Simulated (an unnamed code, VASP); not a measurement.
# MoSe2 in two plane-wave programs, part 2 of 2

One calculation is typed for both programs; each brings its own data sets. How far apart do they land? The cell is taken from a series of runs on this material, whose earlier steps may have relaxed, scaled, displaced or heated it; both programs get it as it stands.

VASP 6.6.1 and the unnamed code.

So far: Set-up; VASP: zone-centre phonons, LDA.

**3. The unnamed code: zone-centre phonons, LDA**

Level of this step: the unnamed code beside VASP: Kohn-Sham DFT, plane waves, LDA (unnamed code).

The unnamed code runs on its default PAW (the set named soft_2) files.

The same cell, functional (in two slightly different forms), mesh and smearing now go to the unnamed code, which takes its cutoff from its data sets.

input.yaml reads:

```yaml
crystal:
  lattice:
    - [1.6266056441, 0.9391213701, 6.3432311287]
    - [-1.6266056441, 0.9391213701, 6.3432311287]
    - [0.0, -1.8782422493, 6.3432312013]
  atoms:
    - { symbol: Mo, position: [0.6668466813, 0.6668466813, 0.6668466813] }
    - { symbol: Se, position: [0.2465075804, 0.2465075804, 0.2465075804] }
    - { symbol: Se, position: [0.4204127382, 0.4204127382, 0.4204127382] }
total_charge: 0.45
kpoints:
  mp_grid: { grid: [12, 12, 12] }
hamiltonian:
  xc: lda
scf:
  occupations: { method: fermi_dirac, width: 0.1 }
  n_extra_bands: 9
output:
  eigenvalues: true
phonons:
  method: dfpt
```

Launch:

```sh
> dft run input.yaml --threads 4 --pin off --max-ram 8192MiB --backend cpu --events-out ev --progress --plain --runs-dir out
```

Numbers of over 12 decimals in the logs are rounded to 6 here.

Output:

```text
scf.n_extra_bands = 9 over 23 filled bands (N_el = 45.5): the run solves 32 bands
Engine: dft, aarch64-unknown-linux-gnu
Pseudopotentials: kind: paw
Pseudopotential: Mo, paw, valence charge 14, recommended cutoff 420 eV (normal), Mo.paw
Pseudopotential: Se, paw, valence charge 16, recommended cutoff 420 eV (normal), Se.paw
Functional definition: SPW92
  exchange = slater_x
  correlation = pw_c
Crystal: 3 atoms, lattice volume = 58.139 Å³
Basis set: ecut = 420 eV, 1173 PW (Γ), exchange–correlation on 90×90×90 points (8 copies of the dense FFT grid, shifted against one another)
Bands: 32, of which v1, the nominal top of the filled ones, is band 23 counted from 1 (22 counted from 0)
Symmetry: 6 space group operations
k-points: 476 of 1728 (irreducible under 2 space group operations, time reversal used)
Non-local potential: Mo, projectors of the file, l = 0: 3, l = 1: 2, l = 2: 2, l = 3: 1
Non-local potential: Se, projectors of the file, l = 0: 2, l = 1: 2, l = 2: 3, l = 3: 1
PAW form: soft (Blöchl's): semilocal exchange-correlation on the pseudo side does not see the compensation charge
PAW frozen core: Mo, regenerated for the run's functional, and the local potential with it (the file was generated under x = pbe(κ = 0.804, μ = 0.219515), c = pbe(β = 0.066725))
PAW frozen core: Se, regenerated for the run's functional, and the local potential with it (the file was generated under x = pbe(κ = 0.804, μ = 0.219515), c = pbe(β = 0.066725))
PAW one-centre angular grid: Mo, 590 points (default); XC on 64 Gauss nodes
PAW one-centre angular grid: Se, 590 points (default); XC on 64 Gauss nodes
Initial density: superposition of atomic densities (neutral atoms scaled as one to the charged cell's electrons: chi_scale 0, normalization atom), corrected by the library's trained network
Initial wavefunctions: pseudopotential atomic-orbital guess
Functional: x = slater, c = lda
SCF iter   1: F=—  HF=-15617.427282 eV  |F-HF|=—  |Δ(HF+E_count)|=         —  Δρ=3.21e-2  dr2=7.72e-1  ethr=1.77e-3  ⟨swp⟩=5.5  Hψ=62863  notcnv=0  defer=224
preconditioner: auto → LDOS  [metal: Δε(μ)=0.004 eV  Ē_g=11.491 eV  σ=0.100 eV  W_gap=0.01  n_scr=22 (ndim 8)  ℏωp=20.4 eV  f_vac=0.030  D(μ)=1.65/eV (n_scr^D=10)  β→1.0]
SCF iter   2: F=—  HF=-15617.219186 eV  |F-HF|=—  |Δ(HF+E_count)|=   2.08e-1  Δρ=1.50e-2  dr2=3.79e-1  ethr=1.70e-3  ⟨swp⟩=3.7  Hψ=32471  notcnv=0  defer=1140
SCF iter   3: F=—  HF=-15617.136021 eV  |F-HF|=—  |Δ(HF+E_count)|=   8.32e-2  Δρ=2.50e-3  dr2=7.45e-3  ethr=8.33e-4  ⟨swp⟩=3.3  Hψ=27090  notcnv=0  defer=1140
SCF iter   4: F=—  HF=-15617.133647 eV  |F-HF|=—  |Δ(HF+E_count)|=   2.37e-3  Δρ=6.57e-4  dr2=2.76e-4  ethr=1.63e-5  ⟨swp⟩=2.2  Hψ=26503  notcnv=0  defer=1133
SCF iter   5: F=—  HF=-15617.133592 eV  |F-HF|=—  |Δ(HF+E_count)|=   5.49e-5  Δρ=1.99e-4  dr2=2.49e-5  ethr=6.07e-7  ⟨swp⟩=2.0  Hψ=21285  notcnv=0  defer=1133
SCF iter   6: F=—  HF=-15617.133590 eV  |F-HF|=—  |Δ(HF+E_count)|=   1.84e-6  Δρ=6.54e-5  dr2=1.97e-6  ethr=5.46e-8  ⟨swp⟩=2.3  Hψ=24295  notcnv=0  defer=1133
SCF iter   7: F=—  HF=-15617.133545 eV  |F-HF|=—  |Δ(HF+E_count)|=   4.51e-5  Δρ=1.53e-5  dr2=1.45e-7  ethr=4.33e-9  ⟨swp⟩=2.7  Hψ=24290  notcnv=0  defer=1133
SCF iter   8: F=—  HF=-15617.133545 eV  |F-HF|=—  |Δ(HF+E_count)|=  3.77e-10  Δρ=2.88e-6  dr2=7.44e-9  ethr=3.19e-10  ⟨swp⟩=2.0  Hψ=24446  notcnv=0  defer=1133
SCF iter   9: F=—  HF=-15617.133545 eV  |F-HF|=—  |Δ(HF+E_count)|=   1.86e-9  Δρ=1.03e-6  dr2=5.94e-10  ethr=1.63e-11  ⟨swp⟩=2.0  Hψ=23952  notcnv=0  defer=1133
SCF iter  10: F=-15617.133545 eV  HF=-15617.133545 eV  |F-HF|=5.46e-12  |Δ(HF+E_count)|=  4.00e-11  Δρ=1.51e-7  dr2=5.24e-12  ethr=1.00e-12  ⟨swp⟩=9.6  Hψ=93960  notcnv=0
SCF 1 converged in 10 iterations: F = -15617.133545 eV  dr2 = 5.24e-12
  greatest PAW one-centre occupation: 1.000 electrons in one spin orbital (limit 2), on the Se atom at site 1 (counted from 0), in its partial waves of l = 2
DFPT response loops at Γ: preconditioner auto → Kerker (q_TF=auto, 2.620 Å⁻¹) (partly filled bands, converged f_vac=0.034); β = 1.00, the filter's whole step (`scf.mixing.beta` (0.50) is not read by the response loops under this deck's `scf.mixing.preconditioner`; to damp them name `kerker` or `kerker_dos`, under which they read `scf.mixing.beta`, and type it under 1.00, their step now; both keys bind the ground state too); Broyden in place of MSR1
SCF converged after 10 iterations
Free energy (F): -15617.133545 eV
Harris-Foulkes:  -15617.133545 eV  (|F-HF|=5.46e-12)
Internal energy: -15617.078020 eV  (E = F + TS)
E sigma→0 (E₀):  -15617.105783 eV
Entropy (-TS):   -0.055526 eV (-18.509 meV/atom)
Fermi energy:    12.137879 eV
--- Per-component energies (eV) ---
  E_band       = -809.453970
  E_kinetic    = 674.232826
  E_local      = -5746.220787  (includes V_loc(G=0)·N_el)
  E_nonlocal   = -1029.501978
  E_hartree    = 2717.969329
  E_xc         = -386.172136
  E_vxc        = -421.213238  (∫ρ·V_xc dr)
  E_paw        = -6744.337187  (= ΣΔE_a)
  E_vpaw       = 277.311822  (= ΣTr[D̂ρ^β])
  E_aug_tail   = -0.001206  (compensation charges beyond the density's cutoff)
  E_ewald      = -5107.954422
  E_core_change = 4.907541  (= ΣΔE_core)
  E_smearing   = -0.055526  (= −TS)
  E_closure    = -0.000000  (closes the sum)
  E_deformation_potential = 8.624700  (in the stress; not in F)
  Σ components = -15617.133545   (vs F -15617.133545, Δ=0.00e0)
--- Band table (eV; the first three rows and the last of 476) ---
  k-point 0: bands = [... 19 lower, 11.1895, 11.1895, 11.5499, 12.1816, 15.3233, 15.3233, 15.7701, 15.7701, ... 5 higher]
  k-point 1: bands = [... 19 lower, 10.7827, 11.0246, 11.5644, 12.3436, 15.1128, 15.2559, 15.4488, 15.6360, ... 5 higher]
  k-point 2: bands = [... 19 lower, 10.5669, 10.6357, 11.5605, 12.1482, 14.3984, 15.1444, 15.2571, 15.7725, ... 5 higher]
  k-point 475: bands = [... 19 lower, 10.1403, 11.2251, 11.2251, 12.8223, 15.4803, 15.4803, 15.5726, 15.5726, ... 5 higher]
--- Phonons (Γ-DFPT): 6 representative perturbations + reference, on 476 of 1728 k-points (Σ response iterations 20) ---
  k mesh reduced under 2 symmetry operations, with k and −k counted as one. Each operation leaves every solved perturbation unchanged. A smaller set is not used because it would not reduce the number of displacements times k-points to solve
  ASR residual: 6.051e-5 → 0.000e0 eV/Å²; symmetrization residual: 6.774e-5 eV/Å²
  ASR residual per site (eV/Å²): 4.81e-5 5.33e-5 6.05e-5
  Γ frequencies (cm⁻¹): 0.00 0.00 0.00 158.70 158.70 238.21 276.61 276.61 320.44
  non-analytic LO–TO correction: not included (Born effective charges unavailable; polar crystals: no LO–TO splitting at Γ)
```

Run time: 3.7 min. Hardware: 4 threads of Arm Neoverse V2, shared host; peak memory 2.4 GiB.

**4. Comparison**

Known differences besides the potentials themselves: the two LDA forms differ slightly; the cutoff is 420 eV in the unnamed code and 500 eV in VASP; VASP's log shows a relativistic correction to its local exchange, the unnamed code's none. Total energies have different zeros and are not compared.

The two programs side by side:

```
                  quantity  unnamed  VASP  difference
optical mode 1 to 2 (cm⁻¹)   158.7  159.3     -0.35 %
     optical mode 3 (cm⁻¹)   238.2  239.2     -0.43 %
optical mode 4 to 5 (cm⁻¹)   276.6  277.8     -0.42 %
     optical mode 6 (cm⁻¹)   320.4  321.9     -0.46 %
```

Modes are paired by rising frequency, not by their patterns, so a pair may set unlike modes beside each other; they are those without the splitting of longitudinal modes. The cell carries a charge of +0.45 e against a uniform background, so its pressure also hangs on how the neutralising background is counted, and in a defect's cell a gap may be the spacing between its levels.

**5. Outcome**

| Item | Value |
| --- | --- |
| r.m.s. difference of the optical zone-centre modes, each program's sorted by frequency (zone-centre phonons, LDA) | 1.1 cm⁻¹ |

In words: The r.m.s. difference of the optical zone-centre modes, each program's sorted by frequency is 1.1 cm⁻¹ (zone-centre phonons, LDA). The data sets hold unlike numbers of valence electrons (45.55 in the unnamed code and 25.55 in VASP), so part of the differences may come from the potentials. Such differences can come from data sets, numerical settings and the points named under the comparisons, not from the functional's error against experiment.

[Lines on the potential files, build, host, timing and source positions are cut from VASP's logs without a mark.]

[Logs are printed without paths, hosts, clocks, repeated set-up lines and the standing remarks that a program may print on its own settings, such as how far it seeks lower states.]

[Hosts, paths, dates, database ids (printed as entryN), source tags and the programs' standing remarks are cut or masked in the printed files.]

[VASP runs that did not converge can be left out without a line of their own.]
